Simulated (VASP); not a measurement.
# YZnSi (P-6m2) in VASP: a series of runs

YZnSi is run at these levels: r2SCAN; tasks: single point.

Everything below comes from runs of VASP 6.6.1. Logs are shortened: lines on timing, memory, paths and dates and some standing lists are left out, and cuts for length are marked.

### 1 The cell of the first run

The structure is hexagonal, space group P-6m2 (No. 187). Conventional cell: a = 4.040 Å, b = 4.040 Å, c = 4.101 Å, α = 90.00°, β = 90.00°, γ = 120.00°. Y (site symmetry -6m2) has 6 Zn at 3.11 Å and 6 Si at 3.11 Å and 8 Y at 4.04 to 4.10 Å within 4.2 Å. Within 3.2 Å of Zn (site symmetry -6m2) lie 3 Si at 2.33 Å and 6 Y at 3.11 Å. Si (site symmetry -6m2) has 3 Zn at 2.33 Å and 6 Y at 3.11 Å within 3.2 Å.

### 2 Single point, r2SCAN (biaxial strain in the a-b plane: -1.0 %)

The input, POSCAR:

```
YZnSi
1.0
    4.0399522518      0.0000000000      0.0000000000
   -2.0199761259      3.4987012801      0.0000000000
    0.0000000000      0.0000000000      4.1009308112
Y Zn Si
1 1 1
Direct
    0.0000000000      0.0000000000      0.0000000000
    0.3333333333      0.6666666667      0.5000000000
    0.6666666667      0.3333333333      0.5000000000
```

The input, INCAR.step1:

```
SYSTEM = YZnSi
  PREC = Accurate
  ENCUT = 520
  ISMEAR = 0
  SIGMA = 0.1
  LREAL = .FALSE.
  LASPH = .TRUE.
  NELM = 60
  NBANDS = 20
  GGA = PE
  ALGO = Normal
  EDIFF = 1E-4
  LWAVE = .TRUE.
  LCHARG = .FALSE.
```

The input, INCAR.step2:

```
SYSTEM = YZnSi
  PREC = Accurate
  ENCUT = 520
  EDIFF = 1E-6
  ISMEAR = 0
  SIGMA = 0.1
  LREAL = .FALSE.
  LASPH = .TRUE.
  NELM = 60
  ALGO = Normal
  ISIF = 2
  LWAVE = .FALSE.
  LCHARG = .TRUE.
  METAGGA = R2SCAN
  LMIXTAU = .TRUE.
  LELF = .TRUE.
  LVHAR = .TRUE.
  NBANDS = 20
  ISTART = 1
```

The input, KPOINTS:

```
Automatic mesh
0
G
  12 12 10
  0 0 0
```

Potentials or basis: VASP PAW PBE potentials, release 64 (Y_sv, Zn, Si).

On the command line:

```
> cat potpaw_PBE.64/Y_sv/POTCAR potpaw_PBE.64/Zn/POTCAR potpaw_PBE.64/Si/POTCAR > POTCAR
> cp INCAR.step1 INCAR
> mpirun -np 1 vasp_std > vasp.out
> cp INCAR.step2 INCAR
> mpirun -np 1 vasp_std > vasp.out
```

OUTCAR:

```text
SYSTEM = YZnSi
   PREC = Accurate
   ENCUT = 520
   EDIFF = 1E-6
   ISMEAR = 0
   LREAL = .FALSE.
   LASPH = .TRUE.
   NELM = 60
   ISIF = 2
   METAGGA = R2SCAN
   ISTART = 1

 ion  position               nearest neighbor table
   1  0.000  0.000  0.000-   2 3.11   3 3.11   2 3.11   3 3.11   2 3.11   2 3.11   3 3.11   3 3.11
                             3 3.11   3 3.11   2 3.11   2 3.11
   2  0.333  0.667  0.500-   3 2.33   3 2.33   3 2.33   1 3.11   1 3.11   1 3.11   1 3.11   1 3.11
                             1 3.11
   3  0.667  0.333  0.500-   2 2.33   2 2.33   2 2.33   1 3.11   1 3.11   1 3.11   1 3.11   1 3.11
                             1 3.11

  LATTYP: Found a hexagonal cell.
 ALAT       =     4.0399522518
 C/A-ratio  =     1.0150938812

  Lattice vectors:

 A1 = (   4.0399522518,   0.0000000000,   0.0000000000)
 A2 = (  -2.0199761259,   3.4987012801,   0.0000000000)
 A3 = (   0.0000000000,   0.0000000000,   4.1009308112)

Analysis of symmetry for initial positions (statically):
=====================================================================
 Subroutine PRICEL returns:
 Original cell was already a primitive cell.

 Routine SETGRP: Setting up the symmetry group for a
 hexagonal supercell.

 Subroutine GETGRP returns: Found 12 space group operations
 (whereof 12 operations were pure point group operations)
 out of a pool of 24 trial point group operations.

The static configuration has the point symmetry D_3h.

Analysis of symmetry for dynamics (positions and initial velocities):
=====================================================================
 Subroutine PRICEL returns:
 Original cell was already a primitive cell.

 Routine SETGRP: Setting up the symmetry group for a
 hexagonal supercell.

 Subroutine GETGRP returns: Found 12 space group operations
 (whereof 12 operations were pure point group operations)
 out of a pool of 24 trial point group operations.

The dynamic configuration has the point symmetry D_3h.

 Subroutine INISYM returns: Found 12 space group operations
 (whereof 12 operations are pure point group operations),
 and found     1 'primitive' translations

----------------------------------------------------------------------------------------

                                     Primitive cell

  volume of cell :      57.9650

  direct lattice vectors                    reciprocal lattice vectors
     4.039952252  0.000000000  0.000000000     0.247527678  0.142910172  0.000000000
    -2.019976126  3.498701280  0.000000000     0.000000000  0.285820343  0.000000000
     0.000000000  0.000000000  4.100930811     0.000000000  0.000000000  0.243847079

  length of vectors
     4.039952252  4.039952252  4.100930811     0.285820343  0.285820343  0.243847079

  position of ions in fractional coordinates (direct lattice)
     0.000000000  0.000000000  0.000000000
     0.333333333  0.666666667  0.500000000
     0.666666667  0.333333333  0.500000000

  ion indices of the primitive-cell ions
   primitive index   ion index
                 1           1
                 2           2
                 3           3

----------------------------------------------------------------------------------------

 KPOINTS: Automatic mesh

Automatic generation of k-mesh.
 Grid dimensions read from file:
 generate k-points for:   12   12   10

 Generating k-lattice:

  Cartesian coordinates                     Fractional coordinates (reciprocal lattice)
     0.020627306  0.011909181  0.000000000     0.083333333  0.000000000  0.000000000
     0.000000000  0.023818362  0.000000000     0.000000000  0.083333333  0.000000000
     0.000000000  0.000000000  0.024384708     0.000000000  0.000000000  0.100000000

  Length of vectors
     0.023818362  0.023818362  0.024384708

  Shift w.r.t. Gamma in fractional coordinates (k-lattice)
     0.000000000  0.000000000  0.000000000

 Subroutine IBZKPT returns following result:
 ===========================================

 Found    114 irreducible k-points:

 Following reciprocal coordinates:
            Coordinates               Weight
  0.000000  0.000000  0.000000      1.000000
  0.083333 -0.000000  0.000000      6.000000
  0.166667 -0.000000  0.000000      6.000000
  0.250000  0.000000  0.000000      6.000000
  0.333333  0.000000  0.000000      6.000000
  0.416667 -0.000000  0.000000      6.000000
[... 16 lines left out ...]
  0.250000  0.000000  0.100000     12.000000
  0.333333  0.000000  0.100000     12.000000
 [... further k-points ...]
   k-points           NKPTS =    114   k-points in BZ     NKDIM =    114   number of bands    NBANDS=     20
   number of dos      NEDOS =    301   number of ions     NIONS =      3
   total plane-waves  NPLWV =  28800
   dimension x,y,z NGX =    30 NGY =   30 NGZ =   32
   dimension x,y,z NGXF=    60 NGYF=   60 NGZF=   64
   ions per type =               1   1   1
   NGX,Y,Z   is equivalent  to a cutoff of  12.35, 12.35, 12.97 a.u.
   NGXF,Y,Z  is equivalent  to a cutoff of  24.69, 24.69, 25.94 a.u.
 SYSTEM =  YZnSi
   PREC   = accura    normal or accurate (medium, high low for compatibility)
   ISTART =      1    job   : 0-new  1-cont  2-samecut
   ICHARG =      0    charge: 1-file 2-atom 10-const
   ISPIN  =      1    spin polarized calculation?
   LNONCOLLINEAR =      F non collinear calculations
   LSORBIT =      F    spin-orbit coupling
   LASPH  =      T    aspherical Exc in radial PAW
   ENCUT  =  520.0 eV  38.22 Ry    6.18 a.u.   7.51  7.51  7.63*2*pi/ulx,y,z
   NELM   =     60;   NELMIN=  2; NELMDL=  0     # of ELM steps
   EDIFF  = 0.1E-05   stopping-criterion for ELM
   LREAL  =      F    real-space projection
   EDIFFG = 0.1E-04   stopping-criterion for IOM
   NSW    =      0    number of steps for IOM
   IBRION =     -1    ionic relax: 0-MD 1-quasi-New 2-CG
   NFREE  =      0    steps in history (QN), initial steepest desc. (CG)
   ISIF   =      2    stress and relaxation
   ISYM   =      2    0-nonsym 1-usesym 2-fastsym
   POTIM  = 0.5000    time-step for ionic-motion
   TEBEG  =    0.0;   TEEND  =   0.0 temperature during run
   PSTRESS=    0.0 pullay stress
   NELECT =      27.0000    total number of electrons
   NUPDOWN=      -1.0000    fix difference up-down
   EMIN   =  10.00;   EMAX   =-10.00  energy-range for DOS
   EFERMI =   0.00;   METHOD = LEGACY
   ISMEAR =     0;   SIGMA  =   0.10  broadening in eV -4-tet -1-fermi 0-gaus
   EFERMI_NEDOS =   21; number of points for ismear=-14 and -15
   IALGO  =     38    algorithm
   IMIX   =      4    mixing-type and parameters
     AMIX     =   0.40;   BMIX     =  1.00
     AMIX_MAG =   1.60;   BMIX_MAG =  1.00
  volume/ion in A,a.u.               =      19.32       130.39
  Fermi-wavevector in a.u.,A,eV,Ry     =   1.269037  2.398132 21.911565  1.610455
  Thomas-Fermi vector in A             =   2.402100
   LORBIT       =      0    0 simple, 1 ext, 2 COOP (PROOUT), +10 PAW based schemes
   METAGGA = R2SCAN    functional components
   LHFCALC =     F    Hartree Fock is set to
   AEXX    =    0.0000 exact exchange contribution
   IVDW    =     0    specifies the selected vdW correction
   LEPSILON=     F    determine dielectric tensor
   LRPA    =     F    only Hartree local field effects (RPA)
 non-spin polarized calculation
 Gauss-broadening in eV      SIGMA  =   0.10
  energy-cutoff  :      520.00
  volume of cell :       57.96
 maximum number of plane-waves:      1579
   NGX = 15   NGY = 15   NGZ = 15

 number of electron      27.0000009 magnetization

 Free energy of the ion-electron system (eV)
  ---------------------------------------------------
  ext. energy  EPLUGINS =         0.00000000
  ---------------------------------------------------
  free energy    TOTEN  =       -40.14215545 eV

  energy without entropy =      -40.13667445  energy(sigma->0) =      -40.13941495

 E-fermi :   4.8278     XC(G=0): -11.3773

 val. band max:        4.8043024242   @ k =   0.3333   0.1667   0.2000
 cond. band min:       4.8442605679   @ k =   0.4167   0.0833   0.0000
 fundamental gap:      0.0399581437
 Fermi energy:         4.8277515261

 k-point     1 :       0.0000    0.0000    0.0000
  band No.  band energies     occupation
      1     -39.2134      2.00000
      2     -18.5976      2.00000
      3     -18.4663      2.00000
      4     -18.4663      2.00000
      5      -5.9598      2.00000
      6      -3.2826      2.00000
[... 12 lines left out ...]
     19       8.7164      0.00000
     20      10.1440      0.00000

 k-point     2 :       0.0833   -0.0000    0.0000
  band No.  band energies     occupation
      1     -39.2127      2.00000
      2     -18.5960      2.00000
      3     -18.4778      2.00000
      4     -18.4688      2.00000
      5      -5.8717      2.00000
      6      -3.2872      2.00000
[... 12 lines left out ...]
     19       8.5499      0.00000
     20      10.2865      0.00000

 k-point     3 :       0.1667   -0.0000    0.0000
  band No.  band energies     occupation
      1     -39.2108      2.00000
      2     -18.5916      2.00000
      3     -18.5090      2.00000
      4     -18.4757      2.00000
      5      -5.6164      2.00000
      6      -3.2954      2.00000
[... 12 lines left out ...]
     19       9.0109      0.00000
     20      10.4034      0.00000

 k-point     4 :       0.2500    0.0000    0.0000
  band No.  band energies     occupation
      1     -39.2081      2.00000
      2     -18.5856      2.00000
      3     -18.5511      2.00000
      4     -18.4851      2.00000
      5      -5.2241      2.00000
      6      -3.2875      2.00000
[... 429 lines left out ...]
 k-point    23 :       0.2500    0.0000    0.1000
  band No.  band energies     occupation
      1     -39.2077      2.00000
      2     -18.5968      2.00000
      3     -18.5492      2.00000
      4     -18.4840      2.00000
      5      -5.1743      2.00000
      6      -3.2822      2.00000
[... 12 lines left out ...]
     19       9.8536      0.00000
     20      10.9943      0.00000

 k-point    24 :       0.3333    0.0000    0.1000
  band No.  band energies     occupation
      1     -39.2051      2.00000
      2     -18.5929      2.00000
      3     -18.5876      2.00000
      4     -18.4934      2.00000
      5      -4.7387      2.00000
      6      -3.2129      2.00000
[... 12 lines left out ...]
     19      10.2478      0.00000
     20      11.3698      0.00000

 [... further k-points ...]

------------------------ aborting loop because EDIFF is reached ----------------------------------------

  FORCE on cell =-STRESS in cart. coord.  units (eV):
  Direction    XX          YY          ZZ          XY          YZ          ZX
  --------------------------------------------------------------------------------------
  -------------------------------------------------------------------------------------
  Total        1.0007088      1.0007088     -0.0595514      0.0000000     -0.0000000      0.0000000
  in kB       27.6600388     27.6600388     -1.6460267      0.0000000     -0.0000000      0.0000000
  external PRESSURE =      17.8913503 kB  Pullay stress =       0.0000000 kB

 VOLUME and BASIS-vectors are now :
 -----------------------------------------------------------------------------
  energy-cutoff  :      520.00
  volume of cell :       57.96
      direct lattice vectors                 reciprocal lattice vectors
     4.039952252  0.000000000  0.000000000     0.247527678  0.142910172  0.000000000
    -2.019976126  3.498701280  0.000000000     0.000000000  0.285820343  0.000000000
     0.000000000  0.000000000  4.100930811     0.000000000  0.000000000  0.243847079

 POSITION                                       TOTAL-FORCE (eV/Angst)
 -----------------------------------------------------------------------------------
      0.00000      0.00000      0.00000         0.000000     -0.000000      0.000000
     -0.00000      2.33247      2.05047        -0.000000     -0.000000      0.000000
      2.01998      1.16623      2.05047         0.000000      0.000000      0.000000
 -----------------------------------------------------------------------------------
    total drift:                                0.000031     -0.000018     -0.000000

  FREE ENERGIE OF THE ION-ELECTRON SYSTEM (eV)
  ---------------------------------------------------
  free  energy   TOTEN  =       -40.1421554500 eV

  energy  without entropy=      -40.1366744514  energy(sigma->0) =      -40.13941495
```

Wall time 4.2 min (1 thread of AMD EPYC 9R45 (Zen 5), shared host); peak memory 0.28 GiB.

What came out:

```
Free energy            : -40.1422 eV
Pressure               : 1.8 GPa
Band gap on the k mesh : zero (an odd number of electrons rules out a gap without spin polarisation)
```

Levels at points of the mesh, in eV from the Fermi level:
```csv
k point,band 12,band 13,band 14,band 15,band 16,band 17
"(0.00, 0.00, 0.00)",-0.88,-0.86,-0.22,2.34,3.37,3.37
"(0.50, 0.00, 0.00)",-1.63,-1.15,-0.64,2.81,3.25,4.21
"(0.00, 0.00, 0.50)",0.44,0.44,1.16,1.16,1.90,1.90
"(0.50, 0.00, 0.50)",-2.51,-2.31,-1.30,2.60,4.29,4.48
```

Caveat: the cell differs from its parent crystal (biaxial strain in the a-b plane: -1.0 %); the PAW data sets were made with another functional, which shifts forces and pressure a little.

### 3 Single point, r2SCAN

This run uses another cell than the first one, of 19.60 Å³/atom.

The input, POSCAR:

```
YZnSi
1.0
    4.0807598503      0.0000000000      0.0000000000
   -2.0403799251      3.5340416971      0.0000000000
    0.0000000000      0.0000000000      4.0764719793
Y Zn Si
1 1 1
Direct
    0.0000000000      0.0000000000      0.0000000000
    0.3333333333      0.6666666667      0.5000000000
    0.6666666667      0.3333333333      0.5000000000
```

The input, INCAR.step1:

```
SYSTEM = YZnSi
  PREC = Accurate
  ENCUT = 520
  ISMEAR = 0
  SIGMA = 0.1
  LREAL = .False.
  LASPH = .True.
  NELM = 100
  NBANDS = 20
  GGA = PE
  ALGO = Normal
  EDIFF = 1E-4
  LWAVE = .True.
  LCHARG = .False.
```

The input, INCAR.step2:

```
SYSTEM = YZnSi
  PREC = Accurate
  ENCUT = 520
  EDIFF = 1E-7
  ISMEAR = 0
  SIGMA = 0.1
  LREAL = .False.
  LASPH = .True.
  NELM = 100
  ALGO = Normal
  ISIF = 2
  LWAVE = .False.
  LCHARG = .False.
  METAGGA = R2SCAN
  LMIXTAU = .True.
  NBANDS = 20
  ISTART = 1
```

The input, KPOINTS:

```
regular mesh
0
Gamma
  12 12 10
  0 0 0
```

Potentials or basis: VASP PAW PBE potentials, release 64 (Y_sv, Zn, Si).

On the command line:

```
> cat potpaw_PBE.64/Y_sv/POTCAR potpaw_PBE.64/Zn/POTCAR potpaw_PBE.64/Si/POTCAR > POTCAR
> cp INCAR.step1 INCAR
> mpirun -np 1 vasp_std > vasp.out
> cp INCAR.step2 INCAR
> mpirun -np 1 vasp_std > vasp.out
```

It took 5 min on 1 thread of AMD EPYC 9R45 (Zen 5), shared host; peak memory 0.27 GiB.

Results (log left out):

- Free energy: -40.1523 eV
- Pressure: 0.0 GPa
- Band gap on the k mesh: zero (an odd number of electrons rules out a gap without spin polarisation)

Levels at points of the mesh, in eV from the Fermi level:
```tsv
k point	band 11	band 12	band 13	band 14	band 15	band 16	band 17	band 18
(0.00, 0.00, 0.00)	-0.96	-0.96	-0.73	-0.16	2.11	3.34	3.34	3.78
(0.50, 0.00, 0.00)	-6.31	-1.66	-1.03	-0.67	2.80	3.31	4.07	4.40
(0.00, 0.00, 0.50)	-4.90	0.35	0.35	1.09	1.09	1.87	1.87	3.66
(0.50, 0.00, 0.50)	-5.26	-2.52	-2.32	-1.29	2.50	4.36	4.37	5.06
```

Caveat: the PAW data sets were made with another functional, which shifts forces and pressure a little.

The gap in the log of VASP goes by the Fermi energy; the results here count the filled bands.